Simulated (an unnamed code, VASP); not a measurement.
# Cross-check of LaS between VASP and the unnamed code

Aim: how closely do two programs agree when they are given the same cell, functional and k mesh? The cell is taken from a series of VASP runs on this material, whose earlier steps may have relaxed, scaled or displaced it; both programs get it as it stands.

Method: plane waves, with VASP 6.6.1 beside it; zone-centre phonons at LDA, in the unnamed code.

## (1) Set-up

The structure is cubic, space group Fm-3m (No. 225). Conventional cell: a = 5.766 Å, b = 5.766 Å, c = 5.766 Å, α = 90.00°, β = 90.00°, γ = 90.00°. Nearest to La lie 6 S at 2.88 Å. Nearest to S lie 6 La at 2.88 Å. Farther neighbours and most contacts between anions are not listed.

## (2) the unnamed code: zone-centre phonons, LDA

The unnamed code runs on its default PAW (the set named soft_2) files.

Second derivatives magnify differences that forces hide, and they need a tight electronic threshold.

input.yaml reads:

```yaml
crystal:
  lattice:
    - [0.0, 2.8832253057, 2.8832253057]
    - [2.8832253057, 0.0, 2.8832253057]
    - [2.8832253057, 2.8832253057, 0.0]
  atoms:
    - { symbol: La, position: [0.0, 0.0, 0.0] }
    - { symbol: S, position: [0.5, 0.5, 0.5] }
hamiltonian:
  xc: lda
  pseudopotentials: { kind: paw }
kpoints:
  mp_grid: { grid: [10, 10, 10] }
scf:
  occupations: { method: methfessel_paxton, width: 0.15 }
phonons:
  method: dfpt
  qpoints: [[0, 0, 0]]
```

Started as:

```
$ dft run input.yaml --threads 4 --pin off --max-ram 9216MiB --backend cpu --events-out ev --progress --plain --runs-dir out
```

Numbers of over 12 decimals in the logs are rounded to 6 here.

The program printed:

```text
Engine: dft, x86_64-unknown-linux-gnu
Pseudopotentials: kind: paw
Pseudopotential: La, paw, valence charge 11, recommended cutoff 420 eV (normal), La.paw
Pseudopotential: S, paw, valence charge 6, recommended cutoff 420 eV (normal), S.paw
Functional definition: SPW92
  exchange = slater_x
  correlation = pw_c
Crystal: 2 atoms, lattice volume = 47.936 Å³
Basis set: ecut = 420 eV, 941 PW (Γ), exchange–correlation on 60×60×60 points (8 copies of the dense FFT grid, shifted against one another)
Bands: 13, of which v1, the nominal top of the filled ones, is band 9 counted from 1 (8 counted from 0)
Symmetry: 48 space group operations
k-points: 102 of 1000 (irreducible under 8 space group operations, time reversal used)
Non-local potential: La, projectors of the file, l = 0: 3, l = 1: 2, l = 2: 2, l = 3: 3
Non-local potential: S, projectors of the file, l = 0: 2, l = 1: 2, l = 2: 2
PAW form: soft (Blöchl's): semilocal exchange-correlation on the pseudo side does not see the compensation charge
PAW frozen core: La, regenerated for the run's functional, and the local potential with it (the file was generated under x = pbe(κ = 0.804, μ = 0.219515), c = pbe(β = 0.066725))
PAW frozen core: S, regenerated for the run's functional, and the local potential with it (the file was generated under x = pbe(κ = 0.804, μ = 0.219515), c = pbe(β = 0.066725))
PAW one-centre angular grid: La, 590 points (default); XC on 64 Gauss nodes
PAW one-centre angular grid: S, 110 points (default); XC on 64 Gauss nodes
Initial density: superposition of atomic densities (neutral atoms: chi_scale 0, normalization atom), corrected by the library's trained network
Initial wavefunctions: pseudopotential atomic-orbital guess
Functional: x = slater, c = lda
SCF iter   1: F=—  HF=-6950.228190 eV  |F-HF|=—  |Δ(HF+E_count)|=         —  Δρ=5.06e-3  dr2=1.08e-2  ethr=1.77e-3  ⟨swp⟩=4.5  Hψ=6671  notcnv=0
preconditioner: auto → Kerker (q_TF=auto, 2.295 Å⁻¹)  [metal: Δε(μ)=0.098 eV  Ē_g=11.609 eV  σ=0.150 eV  W_gap=0.46  n_scr=14 (ndim 8)  ℏωp=20.8 eV  f_vac=0.000  D(μ)=1.05/eV (n_scr^D=8)]
SCF iter   2: F=—  HF=-6950.224710 eV  |F-HF|=—  |Δ(HF+E_count)|=   3.48e-3  S|Δr|=    0.00e0  Δρ=2.51e-3  dr2=2.25e-3  ethr=6.36e-5  ⟨swp⟩=2.0  Hψ=3420  notcnv=0  defer=12
SCF iter   3: F=—  HF=-6950.224175 eV  |F-HF|=—  |Δ(HF+E_count)|=   5.35e-4  S|Δr|=    0.00e0  Δρ=5.82e-4  dr2=1.34e-4  ethr=1.32e-5  ⟨swp⟩=2.2  Hψ=1740  notcnv=0  defer=12
SCF iter   4: F=—  HF=-6950.224148 eV  |F-HF|=—  |Δ(HF+E_count)|=   2.77e-5  S|Δr|=    0.00e0  Δρ=8.13e-5  dr2=3.09e-6  ethr=7.91e-7  ⟨swp⟩=2.0  Hψ=1794  notcnv=0  defer=12
SCF iter   5: F=—  HF=-6950.224148 eV  |F-HF|=—  |Δ(HF+E_count)|=   3.39e-7  S|Δr|=    0.00e0  Δρ=2.15e-5  dr2=2.46e-7  ethr=1.82e-8  ⟨swp⟩=2.1  Hψ=1760  notcnv=0  defer=12
SCF iter   6: F=—  HF=-6950.224148 eV  |F-HF|=—  |Δ(HF+E_count)|=   4.84e-7  S|Δr|=    0.00e0  Δρ=4.46e-6  dr2=1.07e-8  ethr=1.45e-9  ⟨swp⟩=1.0  Hψ=1314  notcnv=0  defer=12
SCF iter   7: F=—  HF=-6950.224148 eV  |F-HF|=—  |Δ(HF+E_count)|=   1.52e-9  S|Δr|=    0.00e0  Δρ=7.27e-7  dr2=3.38e-10  ethr=6.27e-11  ⟨swp⟩=2.5  Hψ=2202  notcnv=0  defer=12
SCF iter   8: F=—  HF=-6950.224148 eV  |F-HF|=—  |Δ(HF+E_count)|=  2.55e-11  S|Δr|=    0.00e0  Δρ=2.10e-7  dr2=1.33e-11  ethr=1.99e-12  ⟨swp⟩=2.0  Hψ=1779  notcnv=0  defer=12
SCF iter   9: F=-6950.224148 eV  HF=-6950.224148 eV  |F-HF|=2.73e-12  |Δ(HF+E_count)|=  9.09e-13  S|Δr|=    0.00e0  Δρ=1.87e-8  dr2=7.33e-14  ethr=1.00e-12  ⟨swp⟩=5.5  Hψ=5285  notcnv=0
SCF 1 converged in 9 iterations: F = -6950.224148 eV  dr2 = 7.33e-14
  greatest PAW one-centre occupation: 0.972 electrons in one spin orbital (limit 2), on the La atom at site 0 (counted from 0), in its partial waves of l = 0
DFPT response loops at Γ: preconditioner auto → Kerker (q_TF=auto, 2.295 Å⁻¹) (partly filled bands, converged f_vac=0.000); β = 1.00, the filter's whole step (`scf.mixing.beta` (0.50) is not read by the response loops under this deck's `scf.mixing.preconditioner`; to damp them name `kerker` or `kerker_dos`, under which they read `scf.mixing.beta`, and type it under 1.00, their step now; both keys bind the ground state too); Broyden in place of MSR1
SCF converged after 9 iterations
Stability not checked: this state was not tested for a lower state beside it, because cold or Methfessel-Paxton smearing, or corrected tetrahedra, fill the levels in a way that the test cannot read (fill_not_monotonic; see scf.lower_state_search)
Free energy (F): -6950.224148 eV
Harris-Foulkes:  -6950.224148 eV  (|F-HF|=2.73e-12)
Internal energy: -6950.225776 eV  (E = F + TS)
E sigma→0 (E₀):  -6950.224555 eV
Entropy (-TS):   0.001628 eV (0.814 meV/atom)
Fermi energy:    12.032720 eV
--- Per-component energies (eV) ---
  E_band       = -14.225644
  E_kinetic    = 303.259929
  E_local      = -373.968114  (includes V_loc(G=0)·N_el)
  E_nonlocal   = 129.623767
  E_hartree    = 119.258388
  E_xc         = -236.821394
  E_vxc        = -238.041845  (∫ρ·V_xc dr)
  E_paw        = -5813.703380  (= ΣΔE_a)
  E_vpaw       = -73.616158  (= ΣTr[D̂ρ^β])
  E_aug_tail   = 0.000001  (compensation charges beyond the density's cutoff)
  E_ewald      = -1078.350886
  E_core_change = 0.475914  (= ΣΔE_core)
  E_smearing   = 0.001628  (= −TS)
  E_closure    = 0.000000  (closes the sum)
  Σ components = -6950.224148   (vs F -6950.224148, Δ=0.00e0)
--- Band table (eV; the first three rows and the last of 102) ---
  k-point 0: bands = [... 5 lower, 8.8233, 8.8233, 8.8233, 12.1912, 12.1912, 12.1912, 13.2320, 13.2320]
  k-point 1: bands = [... 5 lower, 8.4633, 8.5972, 8.5972, 12.1381, 12.3416, 12.3416, 13.4666, 13.4666]
  k-point 2: bands = [... 5 lower, 7.6957, 8.1164, 8.1164, 12.1706, 12.7357, 12.7357, 13.7807, 13.7807]
  k-point 101: bands = [... 5 lower, 7.3981, 8.4138, 8.4188, 11.8358, 13.0565, 13.8394, 13.8819, 13.9217]
--- Phonons (Γ-DFPT): 2 representative perturbations + reference, on 102 of 1000 k-points (Σ response iterations 6) ---
  k mesh reduced under 8 symmetry operations, with k and −k counted as one. Each operation leaves every solved perturbation unchanged. A smaller set is not used because it would not reduce the number of displacements times k-points to solve
  ASR residual: 2.020e-6 → 0.000e0 eV/Å²; symmetrization residual: 4.833e-7 eV/Å²
  ASR residual per site (eV/Å²): 2.02e-6 1.90e-6
  Γ frequencies (cm⁻¹): 0.00 0.00 0.00 275.69 275.69 275.69
  non-analytic LO–TO correction: not included (Born effective charges unavailable; polar crystals: no LO–TO splitting at Γ)
--- Phonons (arbitrary-q DFPT): 1 explicit q-point ---
  q = [0, 0, 0] (of the zone-centre solve; hermiticity 1.33e-7, symmetrization 1.67e-14): 0.00 0.00 0.00 275.69 275.69 275.69
  sum rule: each row above includes the acoustic sum rule's correction from the zone centre's row sums; it moved no ω² by more than (0.13 cm⁻¹)²
```

Wall time 3 s (4 threads of Intel Xeon 6975P-C (Granite Rapids), shared host); peak memory 0.61 GiB; 10 s of CPU time.

In the SCF lines HF is the Harris–Foulkes energy and dr2 the Hartree energy of the density residual, in eV; the loop may stop once dr2 is under the threshold and the program's other checks hold. Hψ counts applications of the Hamiltonian.

(Part 1 of 2 ends here.)

[Lines on the potential files, build, host, timing and source positions are cut from VASP's logs without a mark.]

[Logs are printed without paths, hosts, clocks, repeated set-up lines and the standing remarks that a program may print on its own settings, such as how far it seeks lower states.]

[Hosts, paths, dates, database ids (printed as entryN), source tags and the programs' standing remarks are cut or masked in the printed files.]
